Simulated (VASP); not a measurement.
Here is a VASP 6.6.1 calculation.

Contents of INCAR:

```
ALGO = Normal ; EDIFF = 1E-7
ENCUT = 520 ; GGA = CA
ISIF = 2 ; ISMEAR = 0
LASPH = T ; LCHARG = F
LREAL = F ; LWAVE = F
NBANDS = 18 ; NELM = 100
PREC = Accurate ; SIGMA = 0.1
```

KPOINTS

```
k-points
0
Gamma
  4 8 8
```

The input POSCAR:

```
CdAg
1.0
    4.7595414700      0.0000000000      0.0000000000
    0.0000000000      1.4753951600      2.7002189100
    0.0000000000     -1.4753951600      2.7002189100
Cd Ag
1 1
Direct
    0.5000000000      0.6605584500      0.6605584500
    0.0000000000      0.3394415500      0.3394415500
```

Potentials or basis: VASP PAW LDA potentials, release 64 (Cd, Ag).

Run with:

```bash
$ cat potpaw_LDA.64/Cd/POTCAR potpaw_LDA.64/Ag/POTCAR > POTCAR
$ mpirun -np 1 vasp_std > vasp.out
```

Q: Estimate the band gap on the k mesh.

A: None (metal or under the smearing width).

Q: Estimate the pressure.

A: -6.5 GPa.

Stress tensor (GPa, compression positive):
```
-6.29  0.00  0.00
 0.00 -6.41  0.00
 0.00  0.00 -6.92
```

The LDA single point behind this (2 atoms in its input) took 21 s of wall time on one MPI rank of Intel Xeon Platinum 8488C (Sapphire Rapids). The host was shared, so the time is rough.
